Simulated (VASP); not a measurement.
# SrSi3 (Pm-3m) in VASP: notebook, part 2 of 2

VASP 6.6.1.

### 3 Single point, PBE (Pb replaced by Si, lengths x 0.900, strained and moved within the space group)

Contents of INCAR:

```
  PREC = Accurate
  ENCUT = 520
  EDIFF = 1E-7
  ISMEAR = 0
  SIGMA = 0.1
  LREAL = F
  LASPH = T
  NELM = 100
  ALGO = Normal
  ISIF = 2
  LWAVE = F
  LCHARG = T
  GGA = PE
  LELF = T
  LVHAR = T
  NBANDS = 19
```

Contents of KPOINTS:

```
Automatic mesh
0
Gamma
  10 10 10
```

Contents of POSCAR:

```
SrSi3
1.0
    4.4981943050      0.0000000000      0.0000000000
    0.0000000000      4.4981943050      0.0000000000
    0.0000000000      0.0000000000      4.4981943050
Sr Si
1 3
Direct
    0.0000000000      0.0000000000      0.0000000000
    0.0000000000      0.5000000000      0.5000000000
    0.5000000000      0.0000000000      0.5000000000
    0.5000000000      0.5000000000      0.0000000000
```

Potentials or basis: VASP PAW PBE potentials, release 64 (Sr_sv, Si).

Run with:

```console
$ cat potpaw_PBE.64/Sr_sv/POTCAR potpaw_PBE.64/Si/POTCAR > POTCAR
$ mpirun -np 1 vasp_std > vasp.out
```

OUTCAR:

```text
PREC = Accurate
   ENCUT = 520
   EDIFF = 1E-7
   ISMEAR = 0
   LREAL = F
   LASPH = T
   NELM = 100
   ISIF = 2
   GGA = PE

 ion  position               nearest neighbor table
   1  0.000  0.000  0.000-   2 3.18   3 3.18   4 3.18   2 3.18   3 3.18   2 3.18   4 3.18   2 3.18
                             3 3.18   4 3.18   3 3.18   4 3.18
   2  0.000  0.500  0.500-   1 3.18   1 3.18   1 3.18   1 3.18
   3  0.500  0.000  0.500-   1 3.18   1 3.18   1 3.18   1 3.18
   4  0.500  0.500  0.000-   1 3.18   1 3.18   1 3.18   1 3.18

  LATTYP: Found a simple cubic cell.
 ALAT       =     4.4981943050

  Lattice vectors:

 A1 = (   4.4981943050,   0.0000000000,   0.0000000000)
 A2 = (   0.0000000000,   4.4981943050,   0.0000000000)
 A3 = (   0.0000000000,   0.0000000000,   4.4981943050)

Analysis of symmetry for initial positions (statically):
=====================================================================
 Subroutine PRICEL returns:
 Original cell was already a primitive cell.

 Routine SETGRP: Setting up the symmetry group for a
 simple cubic supercell.

 Subroutine GETGRP returns: Found 48 space group operations
 (whereof 48 operations were pure point group operations)
 out of a pool of 48 trial point group operations.

The static configuration has the point symmetry O_h .

Analysis of symmetry for dynamics (positions and initial velocities):
=====================================================================
 Subroutine PRICEL returns:
 Original cell was already a primitive cell.

 Routine SETGRP: Setting up the symmetry group for a
 simple cubic supercell.

 Subroutine GETGRP returns: Found 48 space group operations
 (whereof 48 operations were pure point group operations)
 out of a pool of 48 trial point group operations.

The dynamic configuration has the point symmetry O_h .
[... 120 lines left out ...]
   IALGO  =     38    algorithm
   IMIX   =      4    mixing-type and parameters
     AMIX     =   0.40;   BMIX     =  1.00
     AMIX_MAG =   1.60;   BMIX_MAG =  1.00
  volume/ion in A,a.u.               =      22.75       153.55
  Fermi-wavevector in a.u.,A,eV,Ry     =   1.019790  1.927124 14.149680  1.039972
  Thomas-Fermi vector in A             =   2.153324
   LORBIT       =      0    0 simple, 1 ext, 2 COOP (PROOUT), +10 PAW based schemes
   GGA     = PE    functional components
   LHFCALC =     F    Hartree Fock is set to
   AEXX    =    0.0000 exact exchange contribution
   IVDW    =     0    specifies the selected vdW correction
   LEPSILON=     F    determine dielectric tensor
   LRPA    =     F    only Hartree local field effects (RPA)
 non-spin polarized calculation
 Gauss-broadening in eV      SIGMA  =   0.10
  energy-cutoff  :      520.00
  volume of cell :       91.02
 maximum number of plane-waves:      2477
 NGX is ok and might be reduce to    36
   NGX = 17   NGY = 17   NGZ = 17

 number of electron      22.0000001 magnetization

 Free energy of the ion-electron system (eV)
  ---------------------------------------------------
  ext. energy  EPLUGINS =         0.00000000
  ---------------------------------------------------
  free energy    TOTEN  =       -16.84557236 eV

  energy without entropy =      -16.83691648  energy(sigma->0) =      -16.84124442

 E-fermi :   4.9838     XC(G=0):  -9.7089

 val. band max:        4.9717071467   @ k =   0.5000   0.1000   0.0000
 cond. band min:       4.9916504260   @ k =   0.3000   0.1000   0.1000
 fundamental gap:      0.0199432794
 Fermi energy:         4.9837724314

 k-point     1 :       0.0000    0.0000    0.0000
  band No.  band energies     occupation
      1     -29.4296      2.00000
      2     -11.5655      2.00000
      3     -11.5655      2.00000
      4     -11.5655      2.00000
      5      -5.0382      2.00000
      6      -0.0106      2.00000
[... 505 lines left out ...]
      6      -1.5675      2.00000
[... 11 lines left out ...]
     18       9.7978      0.00000
     19       9.8878      0.00000

 [... further k-points ...]

------------------------ aborting loop because EDIFF is reached ----------------------------------------

  FORCE on cell =-STRESS in cart. coord.  units (eV):
  Direction    XX          YY          ZZ          XY          YZ          ZX
  --------------------------------------------------------------------------------------
  -------------------------------------------------------------------------------------
  Total       -3.1551958     -3.1551958     -3.1551958     -0.0000000     -0.0000000      0.0000000
  in kB      -55.5420966    -55.5420966    -55.5420966     -0.0000000     -0.0000000      0.0000000
  external PRESSURE =     -55.5420966 kB  Pullay stress =       0.0000000 kB

 VOLUME and BASIS-vectors are now :
 -----------------------------------------------------------------------------
  energy-cutoff  :      520.00
  volume of cell :       91.02
      direct lattice vectors                 reciprocal lattice vectors
     4.498194305  0.000000000  0.000000000     0.222311428  0.000000000  0.000000000
     0.000000000  4.498194305  0.000000000     0.000000000  0.222311428  0.000000000
     0.000000000  0.000000000  4.498194305     0.000000000  0.000000000  0.222311428

 POSITION                                       TOTAL-FORCE (eV/Angst)
 -----------------------------------------------------------------------------------
      0.00000      0.00000      0.00000         0.000000      0.000000      0.000000
      0.00000      2.24910      2.24910         0.000000      0.000000      0.000000
      2.24910      0.00000      2.24910         0.000000      0.000000      0.000000
      2.24910      2.24910      0.00000         0.000000      0.000000      0.000000
 -----------------------------------------------------------------------------------
    total drift:                               -0.000000     -0.000000      0.000000

  FREE ENERGIE OF THE ION-ELECTRON SYSTEM (eV)
  ---------------------------------------------------
  free  energy   TOTEN  =       -16.8455723578 eV

  energy  without entropy=      -16.8369164799  energy(sigma->0) =      -16.84124442
```

OSZICAR:

```text
N       E                     dE             d eps       ncg     rms          rms(c)
DAV:   1     0.641018422582E+02    0.64102E+02   -0.96386E+03  2128   0.102E+03
DAV:   2    -0.131739215274E+02   -0.77276E+02   -0.75214E+02  2713   0.175E+02
DAV:   3    -0.169062761559E+02   -0.37324E+01   -0.37053E+01  3346   0.306E+01
DAV:   4    -0.169964801547E+02   -0.90204E-01   -0.90091E-01  3035   0.423E+00
DAV:   5    -0.169983660840E+02   -0.18859E-02   -0.18857E-02  2982   0.566E-01    0.233E+01
DAV:   6    -0.168709443870E+02    0.12742E+00   -0.18880E-01  2899   0.197E+00    0.123E+01
DAV:   7    -0.168473377926E+02    0.23607E-01   -0.16764E-01  2849   0.199E+00    0.896E-01
DAV:   8    -0.168454033365E+02    0.19345E-02   -0.18629E-02  2760   0.715E-01    0.250E-01
DAV:   9    -0.168455471666E+02   -0.14383E-03   -0.11077E-03  2979   0.175E-01    0.125E-01
DAV:  10    -0.168455690087E+02   -0.21842E-04   -0.12390E-04  2964   0.532E-02    0.392E-02
DAV:  11    -0.168455727300E+02   -0.37213E-05   -0.12373E-05  2946   0.186E-02    0.620E-03
DAV:  12    -0.168455724104E+02    0.31963E-06   -0.13648E-06  3030   0.565E-03    0.772E-03
DAV:  13    -0.168455723578E+02    0.52652E-07   -0.52707E-07  3246   0.359E-03
   1 F= -.16845572E+02 E0= -.16841244E+02  d E =-.865588E-02
```

stdout:

```text
POSCAR found type information on POSCAR SrSi
 POSCAR found :  2 types and       4 ions
 scaLAPACK will be used
 LDA part: xc-table for (Slater+PW92), standard interpolation
 POSCAR, INCAR and KPOINTS ok, starting setup
 FFT: planning ... GRIDC
 FFT: planning ... GRID_SOFT
 FFT: planning ... GRID
 WAVECAR not read
 entering main loop
```

Wall time 48 s (1 thread of Intel Xeon Platinum 8488C (Sapphire Rapids), shared host); peak memory 0.25 GiB.

What came out:

```yaml
Free_energy: -16.8456 eV
Pressure: -5.6 GPa
Band_gap_on_the_k_mesh: none (metal or under the smearing width)
```

Levels at points of the mesh, in eV from the Fermi level:
| k point | band 7 | band 8 | band 9 | band 10 | band 11 | band 12 | band 13 | band 14 | band 15 | band 16 |
| --- | --- | --- | --- | --- | --- | --- | --- | --- | --- | --- |
| (0.00, 0.00, 0.00) | -4.99 | -2.30 | -2.30 | -2.30 | 1.87 | 1.87 | 1.87 | 2.40 | 3.16 | 3.16 |
| (0.50, 0.00, 0.00) | -4.34 | -2.12 | -2.12 | -1.21 | 0.10 | 0.10 | 0.73 | 0.84 | 3.27 | 3.27 |
| (0.50, 0.50, 0.00) | -6.83 | -3.79 | -0.80 | -0.80 | -0.57 | -0.07 | 0.86 | 0.86 | 3.81 | 4.33 |
| (0.50, 0.50, 0.50) | -6.82 | -4.35 | -2.59 | -2.59 | -2.59 | 2.62 | 5.03 | 5.03 | 5.03 | 5.34 |
